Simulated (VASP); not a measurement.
# CsMgF3 (Pm-3m) in VASP: a series of runs

CsMgF3 is run at these levels: PBEsol+D4; tasks: single point.

All numbers are computed with VASP 6.6.1; they aren't measurements. Logs are shortened: lines on timing, memory, paths and dates and some standing lists are left out, and cuts for length are marked.

## Step 1: The cell of the first run

The structure is cubic, space group Pm-3m (No. 221). The conventional cell has a = 4.075 Å, b = 4.075 Å, c = 4.075 Å, α = 90.00°, β = 90.00°, γ = 90.00°. Within 3.8 Å of Cs (site symmetry m-3m) lie 12 F at 2.88 Å and 8 Mg at 3.53 Å. Mg (site symmetry m-3m) has 6 F at 2.04 Å within 2.7 Å. F (site symmetry 4/mmm) has 2 Mg at 2.04 Å within 2.7 Å.

## Step 2: Single point, PBEsol+D4

File INCAR:

```
  PREC = Accurate
  ENCUT = 600
  EDIFF = 1E-6
  ISMEAR = 0
  SIGMA = 0.01
  LREAL = F
  LASPH = T
  NELM = 120
  ALGO = Normal
  ISIF = 2
  LWAVE = F
  LCHARG = F
  GGA = PS
  IVDW = 13
  NBANDS = 24
  GGA_COMPAT = F
```

File KPOINTS:

```
Automatic mesh
0
Gamma
  4 4 4
```

File POSCAR:

```
CsMgF3
1.0
    4.0749205145      0.0000000000      0.0000000000
    0.0000000000      4.0749205145      0.0000000000
    0.0000000000      0.0000000000      4.0749205145
Cs Mg F
1 1 3
Direct
    0.0000000000      0.0000000000      0.0000000000
    0.5000000000      0.5000000000      0.5000000000
    0.0000000000      0.5000000000      0.5000000000
    0.5000000000      0.0000000000      0.5000000000
    0.5000000000      0.5000000000      0.0000000000
```

Potentials or basis: VASP PAW PBE potentials, release 64 (Cs_sv, Mg, F).

Run with:

```sh
$ cat potpaw_PBE.64/Cs_sv/POTCAR potpaw_PBE.64/Mg/POTCAR potpaw_PBE.64/F/POTCAR > POTCAR
$ mpirun -np 1 vasp_std > vasp.out
```

OUTCAR:

```text
PREC = Accurate
   ENCUT = 600
   EDIFF = 1E-6
   ISMEAR = 0
   LREAL = F
   LASPH = T
   NELM = 120
   ISIF = 2
   GGA = PS
   IVDW = 13

 ion  position               nearest neighbor table
   1  0.000  0.000  0.000-
   2  0.500  0.500  0.500-   3 2.04   4 2.04   5 2.04   5 2.04   4 2.04   3 2.04
   3  0.000  0.500  0.500-   2 2.04   2 2.04
   4  0.500  0.000  0.500-   2 2.04   2 2.04
   5  0.500  0.500  0.000-   2 2.04   2 2.04

  LATTYP: Found a simple cubic cell.
 ALAT       =     4.0749205145

  Lattice vectors:

 A1 = (   4.0749205145,   0.0000000000,   0.0000000000)
 A2 = (   0.0000000000,   4.0749205145,   0.0000000000)
 A3 = (   0.0000000000,   0.0000000000,   4.0749205145)

Analysis of symmetry for initial positions (statically):
=====================================================================
 Subroutine PRICEL returns:
 Original cell was already a primitive cell.

 Routine SETGRP: Setting up the symmetry group for a
 simple cubic supercell.

 Subroutine GETGRP returns: Found 48 space group operations
 (whereof 48 operations were pure point group operations)
 out of a pool of 48 trial point group operations.

The static configuration has the point symmetry O_h .

Analysis of symmetry for dynamics (positions and initial velocities):
=====================================================================
 Subroutine PRICEL returns:
 Original cell was already a primitive cell.

 Routine SETGRP: Setting up the symmetry group for a
 simple cubic supercell.

 Subroutine GETGRP returns: Found 48 space group operations
 (whereof 48 operations were pure point group operations)
 out of a pool of 48 trial point group operations.

The dynamic configuration has the point symmetry O_h .

 Subroutine INISYM returns: Found 48 space group operations
 (whereof 48 operations are pure point group operations),
 and found     1 'primitive' translations

----------------------------------------------------------------------------------------

                                     Primitive cell

  volume of cell :      67.6640

  direct lattice vectors                    reciprocal lattice vectors
     4.074920514  0.000000000  0.000000000     0.245403560  0.000000000  0.000000000
     0.000000000  4.074920514  0.000000000     0.000000000  0.245403560  0.000000000
     0.000000000  0.000000000  4.074920514     0.000000000  0.000000000  0.245403560

  length of vectors
     4.074920514  4.074920514  4.074920514     0.245403560  0.245403560  0.245403560

  position of ions in fractional coordinates (direct lattice)
     0.000000000  0.000000000  0.000000000
     0.500000000  0.500000000  0.500000000
     0.000000000  0.500000000  0.500000000
     0.500000000  0.000000000  0.500000000
     0.500000000  0.500000000  0.000000000

  ion indices of the primitive-cell ions
   primitive index   ion index
                 1           1
                 2           2
                 3           3
                 4           4
                 5           5

----------------------------------------------------------------------------------------

 KPOINTS: Automatic mesh

Automatic generation of k-mesh.
 Grid dimensions read from file:
 generate k-points for:    4    4    4

 Generating k-lattice:

  Cartesian coordinates                     Fractional coordinates (reciprocal lattice)
     0.061350890  0.000000000  0.000000000     0.250000000  0.000000000  0.000000000
     0.000000000  0.061350890  0.000000000     0.000000000  0.250000000  0.000000000
     0.000000000  0.000000000  0.061350890     0.000000000  0.000000000  0.250000000

  Length of vectors
     0.061350890  0.061350890  0.061350890

  Shift w.r.t. Gamma in fractional coordinates (k-lattice)
     0.000000000  0.000000000  0.000000000

 Subroutine IBZKPT returns following result:
 ===========================================

 Found     10 irreducible k-points:

 Following reciprocal coordinates:
            Coordinates               Weight
  0.000000  0.000000  0.000000      1.000000
  0.250000  0.000000  0.000000      6.000000
  0.500000  0.000000  0.000000      3.000000
  0.250000  0.250000  0.000000     12.000000
  0.500000  0.250000  0.000000     12.000000
  0.500000  0.500000  0.000000      3.000000
  0.250000  0.250000  0.250000      8.000000
  0.500000  0.250000  0.250000     12.000000
  0.500000  0.500000  0.250000      6.000000
  0.500000  0.500000  0.500000      1.000000
   k-points           NKPTS =     10   k-points in BZ     NKDIM =     10   number of bands    NBANDS=     24
   number of dos      NEDOS =    301   number of ions     NIONS =      5
   total plane-waves  NPLWV =  46656
   dimension x,y,z NGX =    36 NGY =   36 NGZ =   36
   dimension x,y,z NGXF=    72 NGYF=   72 NGZF=   72
   ions per type =               1   1   3
   NGX,Y,Z   is equivalent  to a cutoff of  14.69, 14.69, 14.69 a.u.
   NGXF,Y,Z  is equivalent  to a cutoff of  29.37, 29.37, 29.37 a.u.
 SYSTEM =  unknown system
   PREC   = accura    normal or accurate (medium, high low for compatibility)
   ISTART =      0    job   : 0-new  1-cont  2-samecut
   ICHARG =      2    charge: 1-file 2-atom 10-const
   ISPIN  =      1    spin polarized calculation?
   LNONCOLLINEAR =      F non collinear calculations
   LSORBIT =      F    spin-orbit coupling
   LASPH  =      T    aspherical Exc in radial PAW
   ENCUT  =  600.0 eV  44.10 Ry    6.64 a.u.   8.14  8.14  8.14*2*pi/ulx,y,z
   NELM   =    120;   NELMIN=  2; NELMDL= -5     # of ELM steps
   EDIFF  = 0.1E-05   stopping-criterion for ELM
   LREAL  =      F    real-space projection
   EDIFFG = 0.1E-04   stopping-criterion for IOM
   NSW    =      0    number of steps for IOM
   IBRION =     -1    ionic relax: 0-MD 1-quasi-New 2-CG
   NFREE  =      0    steps in history (QN), initial steepest desc. (CG)
   ISIF   =      2    stress and relaxation
   ISYM   =      2    0-nonsym 1-usesym 2-fastsym
   POTIM  = 0.5000    time-step for ionic-motion
   TEBEG  =    0.0;   TEEND  =   0.0 temperature during run
   PSTRESS=    0.0 pullay stress
   NELECT =      32.0000    total number of electrons
   NUPDOWN=      -1.0000    fix difference up-down
   EMIN   =  10.00;   EMAX   =-10.00  energy-range for DOS
   EFERMI =   0.00;   METHOD = LEGACY
   ISMEAR =     0;   SIGMA  =   0.01  broadening in eV -4-tet -1-fermi 0-gaus
   EFERMI_NEDOS =   21; number of points for ismear=-14 and -15
   IALGO  =     38    algorithm
   IMIX   =      4    mixing-type and parameters
     AMIX     =   0.40;   BMIX     =  1.00
     AMIX_MAG =   1.60;   BMIX_MAG =  1.00
  volume/ion in A,a.u.               =      13.53        91.32
  Fermi-wavevector in a.u.,A,eV,Ry     =   1.275476  2.410300 22.134495  1.626839
  Thomas-Fermi vector in A             =   2.408186
   LORBIT       =      0    0 simple, 1 ext, 2 COOP (PROOUT), +10 PAW based schemes
   GGA     = PS    functional components
   LHFCALC =     F    Hartree Fock is set to
   AEXX    =    0.0000 exact exchange contribution
   IVDW    =    13    specifies the selected vdW correction
   LEPSILON=     F    determine dielectric tensor
   LRPA    =     F    only Hartree local field effects (RPA)
 non-spin polarized calculation
 Gauss-broadening in eV      SIGMA  =   0.01
  energy-cutoff  :      600.00
  volume of cell :       67.66
 maximum number of plane-waves:      2301
 NGX is ok and might be reduce to    36
   NGX = 17   NGY = 17   NGZ = 17

 number of electron      31.9999972 magnetization

 Free energy of the ion-electron system (eV)
  ---------------------------------------------------
  ext. energy  EPLUGINS =         0.00000000
  ---------------------------------------------------
  free energy    TOTEN  =       -24.51740640 eV

  energy without entropy =      -24.51740640  energy(sigma->0) =      -24.51740640

 E-fermi :  -0.1916     XC(G=0): -10.5656

 val. band max:       -0.3046892874   @ k =   0.0000   0.0000   0.0000
 cond. band min:       7.0755085640   @ k =   0.0000   0.0000   0.0000
 fundamental gap:      7.3801978514
 Fermi energy:        -0.1916046646

 k-point     1 :       0.0000    0.0000    0.0000
  band No.  band energies     occupation
      1     -20.8181      2.00000
      2     -19.9781      2.00000
      3     -19.9781      2.00000
      4     -16.7912      2.00000
      5      -4.8644      2.00000
      6      -4.8644      2.00000
[... 16 lines left out ...]
     23      13.7000      0.00000
     24      16.0565      0.00000

 k-point     2 :       0.2500    0.0000    0.0000
  band No.  band energies     occupation
      1     -20.6796      2.00000
      2     -20.0629      2.00000
      3     -19.9736      2.00000
      4     -16.8665      2.00000
      5      -4.6356      2.00000
      6      -4.5807      2.00000
[... 16 lines left out ...]
     23      13.3257      0.00000
     24      16.2854      0.00000

 k-point     3 :       0.5000    0.0000    0.0000
  band No.  band energies     occupation
      1     -20.4391      2.00000
      2     -20.2499      2.00000
      3     -19.9691      2.00000
      4     -16.9413      2.00000
      5      -4.3252      2.00000
      6      -4.1287      2.00000
[... 16 lines left out ...]
     23      14.8050      0.00000
     24      15.0644      0.00000
[... 136 lines left out ...]
 k-point     9 :       0.5000    0.5000    0.2500
  band No.  band energies     occupation
      1     -20.1714      2.00000
      2     -20.1596      2.00000
      3     -20.1596      2.00000
      4     -16.9444      2.00000
      5      -5.3324      2.00000
      6      -5.3324      2.00000
[... 16 lines left out ...]
     23      15.1764      0.00000
     24      15.1764      0.00000

 k-point    10 :       0.5000    0.5000    0.5000
  band No.  band energies     occupation
      1     -20.1497      2.00000
      2     -20.1497      2.00000
      3     -20.1497      2.00000
      4     -16.8867      2.00000
      5      -5.6409      2.00000
      6      -5.6409      2.00000
[... 16 lines left out ...]
     23      16.2280      0.00000
     24      16.2280      0.00000

------------------------ aborting loop because EDIFF is reached ----------------------------------------

  DFT-D4 for vdW energy calculation

  Edisp (eV):   -0.32468

  FORCE on cell =-STRESS in cart. coord.  units (eV):
  Direction    XX          YY          ZZ          XY          YZ          ZX
  --------------------------------------------------------------------------------------
  -------------------------------------------------------------------------------------
  Total       2.21563     2.21563     2.21563    -0.00000    -0.00000    -0.00000
  in kB      52.46258    52.46258    52.46258    -0.00000    -0.00000    -0.00000
  external pressure =       52.46 kB  Pullay stress =        0.00 kB

 VOLUME and BASIS-vectors are now :
 -----------------------------------------------------------------------------
  energy-cutoff  :      600.00
  volume of cell :       67.66
      direct lattice vectors                 reciprocal lattice vectors
     4.074920514  0.000000000  0.000000000     0.245403560  0.000000000  0.000000000
     0.000000000  4.074920514  0.000000000     0.000000000  0.245403560  0.000000000
     0.000000000  0.000000000  4.074920514     0.000000000  0.000000000  0.245403560

 POSITION                                       TOTAL-FORCE (eV/Angst)
 -----------------------------------------------------------------------------------
      0.00000      0.00000      0.00000         0.000000      0.000000      0.000000
      2.03746      2.03746      2.03746         0.000000      0.000000      0.000000
      0.00000      2.03746      2.03746         0.000000      0.000000      0.000000
      2.03746      0.00000      2.03746         0.000000      0.000000      0.000000
      2.03746      2.03746      0.00000         0.000000      0.000000      0.000000
 -----------------------------------------------------------------------------------
    total drift:                                0.000000      0.000000      0.000000

  FREE ENERGIE OF THE ION-ELECTRON SYSTEM (eV)
  ---------------------------------------------------
  free  energy   TOTEN  =       -24.8420887805 eV

  energy  without entropy=      -24.8420887805  energy(sigma->0) =      -24.84208878
```

Run time: 42 s. Hardware: 1 thread of AMD EPYC 7R13, shared host; peak memory 0.18 GiB.

Results:

```yaml
Free_energy: -24.8421 eV
Pressure: 5.2 GPa
Band_gap_on_the_k_mesh: 7.38 eV
Dispersion_energy_per_atom: -0.065 eV
```

Caveat: the cell stands under pressure; the PAW data sets were made with another functional, which shifts forces and pressure a little; spin-orbit coupling is left out, which moves the levels of the heavy elements.

## Step 3: Single point, PBEsol+D4

This run uses another cell than the first one, of 14.15 Å³/atom.

File INCAR:

```
SYSTEM = CsMgF3
PREC = Accurate ; ENCUT = 600
EDIFF = 1E-6 ; ISMEAR = 0
SIGMA = 0.01 ; LREAL = .FALSE.
LASPH = .TRUE. ; NELM = 120
ALGO = Normal ; ISIF = 2
LWAVE = .FALSE. ; LCHARG = .FALSE.
GGA = PS ; IVDW = 13
NBANDS = 24 ; GGA_COMPAT = .FALSE.
```

File KPOINTS:

```
Automatic mesh
0
G
  4 4 4
  0 0 0
```

POSCAR, as its differences from that of step 2:

```diff
@@ -2,5 +2,5 @@
 1.0
-    4.0749205145      0.0000000000      0.0000000000
-    0.0000000000      4.0749205145      0.0000000000
-    0.0000000000      0.0000000000      4.0749205145
+    4.1357491916      0.0000000000      0.0000000000
+    0.0000000000      4.1357491916      0.0000000000
+    0.0000000000      0.0000000000      4.1357491916
 Cs Mg F
```

Potentials or basis: VASP PAW PBE potentials, release 64 (Cs_sv, Mg, F).

Run with:

```sh
$ cat potpaw_PBE.64/Cs_sv/POTCAR potpaw_PBE.64/Mg/POTCAR potpaw_PBE.64/F/POTCAR > POTCAR
$ mpirun -np 1 vasp_std > vasp.out
```

It took 37 s on 1 thread of AMD EPYC 7R13, shared host; peak memory 0.18 GiB.

Results (log left out):

```yaml
Free_energy: -24.9105 eV
Pressure: 1.3 GPa
Band_gap_on_the_k_mesh: 7.07 eV
Dispersion_energy_per_atom: -0.062 eV
```

Levels at points of the mesh, in eV from the valence-band top:
```
           k point  band 14  band 15  band 16  band 17  band 18  band 19
(0.00, 0.00, 0.00)     0.00     0.00     0.00     7.07     8.44     8.44
(0.50, 0.00, 0.00)    -0.85    -0.50    -0.50     9.67     9.70    10.04
(0.50, 0.50, 0.00)    -0.36    -0.21    -0.21     9.33    10.76    12.05
(0.50, 0.50, 0.50)    -0.10    -0.10    -0.10     8.90     8.90     8.90
```

Caveat: the PAW data sets were made with another functional, which shifts forces and pressure a little; spin-orbit coupling is left out, which moves the levels of the heavy elements.

## Step 4: Single point, PBEsol+D4

This run uses another cell than the first one, of 14.76 Å³/atom.

File INCAR:

```
PREC = Accurate ; ENCUT = 600
EDIFF = 1E-6 ; ISMEAR = 0
SIGMA = 0.01 ; LREAL = F
LASPH = T ; NELM = 120
ALGO = Normal ; ISIF = 2
LWAVE = F ; LCHARG = F
GGA = PS ; IVDW = 13
NBANDS = 24 ; GGA_COMPAT = F
```

File KPOINTS:

```
Automatic mesh
0
Gamma
  4 4 4
```

POSCAR, as its differences from that of step 3:

```diff
@@ -2,5 +2,5 @@
 1.0
-    4.1357491916      0.0000000000      0.0000000000
-    0.0000000000      4.1357491916      0.0000000000
-    0.0000000000      0.0000000000      4.1357491916
+    4.1948393063      0.0000000000      0.0000000000
+    0.0000000000      4.1948393063      0.0000000000
+    0.0000000000      0.0000000000      4.1948393063
 Cs Mg F
```

Run with:

```sh
$ cat potpaw_PBE.64/Cs_sv/POTCAR potpaw_PBE.64/Mg/POTCAR potpaw_PBE.64/F/POTCAR > POTCAR
$ mpirun -np 1 vasp_std > vasp.out
```

It took 40 s on 1 thread of AMD EPYC 7R13, shared host; peak memory 0.19 GiB.

The run converged. Its results:

```
Free energy                : -24.9116 eV
Pressure                   : -1.8 GPa
Band gap on the k mesh     : 6.78 eV
Dispersion energy per atom : -0.059 eV
```

Levels at points of the mesh, in eV from the valence-band top:
```tsv
k point	band 12	band 13	band 14	band 15	band 16	band 17	band 18	band 19	band 20	band 21
(0.00, 0.00, 0.00)	-0.78	-0.78	0.00	0.00	0.00	6.78	8.47	8.47	11.33	11.33
(0.50, 0.00, 0.00)	-1.03	-0.73	-0.73	-0.46	-0.46	9.51	9.63	9.64	11.74	11.74
(0.50, 0.50, 0.00)	-1.16	-1.16	-0.27	-0.19	-0.19	9.14	10.62	11.89	11.89	12.51
(0.50, 0.50, 0.50)	-0.25	-0.25	-0.15	-0.15	-0.15	8.81	8.81	8.81	12.57	14.31
```

Caveat: the PAW data sets were made with another functional, which shifts forces and pressure a little; spin-orbit coupling is left out, which moves the levels of the heavy elements.

## Step 5: Single point, PBEsol+D4

This run uses another cell than the first one, of 15.38 Å³/atom.

File INCAR:

```
SYSTEM = CsMgF3
PREC = Accurate ; ENCUT = 600
EDIFF = 1E-6 ; ISMEAR = 0
SIGMA = 0.01 ; LREAL = .False.
LASPH = .True. ; NELM = 120
ALGO = Normal ; ISIF = 2
LWAVE = .False. ; LCHARG = .True.
GGA = PS ; IVDW = 13
LELF = .True. ; LVHAR = .True.
NBANDS = 24 ; GGA_COMPAT = .False.
```

File KPOINTS:

```
Automatic mesh
0
Gamma
  4 4 4
  0 0 0
```

POSCAR, as its differences from that of step 4:

```diff
@@ -2,5 +2,5 @@
 1.0
-    4.1948393063      0.0000000000      0.0000000000
-    0.0000000000      4.1948393063      0.0000000000
-    0.0000000000      0.0000000000      4.1948393063
+    4.2523100000      0.0000000000      0.0000000000
+    0.0000000000      4.2523100000      0.0000000000
+    0.0000000000      0.0000000000      4.2523100000
 Cs Mg F
```

Run with:

```sh
$ cat potpaw_PBE.64/Cs_sv/POTCAR potpaw_PBE.64/Mg/POTCAR potpaw_PBE.64/F/POTCAR > POTCAR
$ mpirun -np 1 vasp_std > vasp.out
```

Run time: 38 s. Hardware: 1 thread of AMD EPYC 7R13, shared host; peak memory 0.18 GiB.

It converged, with:

| Item | Value |
| --- | --- |
| Free energy | -24.8600 eV |
| Pressure | -4.2 GPa |
| Band gap on the k mesh | 6.51 eV |
| Dispersion energy per atom | -0.057 eV |

Levels at points of the mesh, in eV from the valence-band top:
| k point | band 14 | band 15 | band 16 | band 17 | band 18 | band 19 |
| --- | --- | --- | --- | --- | --- | --- |
| (0.00, 0.00, 0.00) | 0.00 | 0.00 | 0.00 | 6.51 | 8.48 | 8.48 |
| (0.50, 0.00, 0.00) | -0.63 | -0.42 | -0.42 | 9.26 | 9.31 | 9.57 |
| (0.50, 0.50, 0.00) | -0.19 | -0.19 | -0.19 | 8.94 | 10.49 | 11.73 |
| (0.50, 0.50, 0.50) | -0.17 | -0.17 | -0.17 | 8.72 | 8.72 | 8.72 |

Caveat: the cell stands under tension; the PAW data sets were made with another functional, which shifts forces and pressure a little; spin-orbit coupling is left out, which moves the levels of the heavy elements.

## Step 6: The runs side by side

| cell | gap on the mesh (eV) | pressure (GPa) |
| --- | --- | --- |
| a = 4.075 Å, 5 atoms | 7.38 | 5.2 |
| a = 4.136 Å, 5 atoms | 7.07 | 1.3 |
| a = 4.195 Å, 5 atoms | 6.78 | -1.8 |
| a = 4.252 Å, 5 atoms | 6.51 | -4.2 |

Alike in all rows: task single point; level PBEsol+D4; potentials or basis VASP PAW PBE potentials, release 64 (Cs_sv, Mg, F); no spin polarisation; k mesh 4 × 4 × 4; cutoff (eV) 600; smearing gaussian 0.01 eV.

Caveats: the PAW data sets were made with another functional, which shifts forces and pressure a little; spin-orbit coupling is left out, which moves the levels of the heavy elements; the cell stands under pressure (at least some runs); the cell stands under tension (at least some runs).

Absolute energies hang on the potentials; compare differences alone.
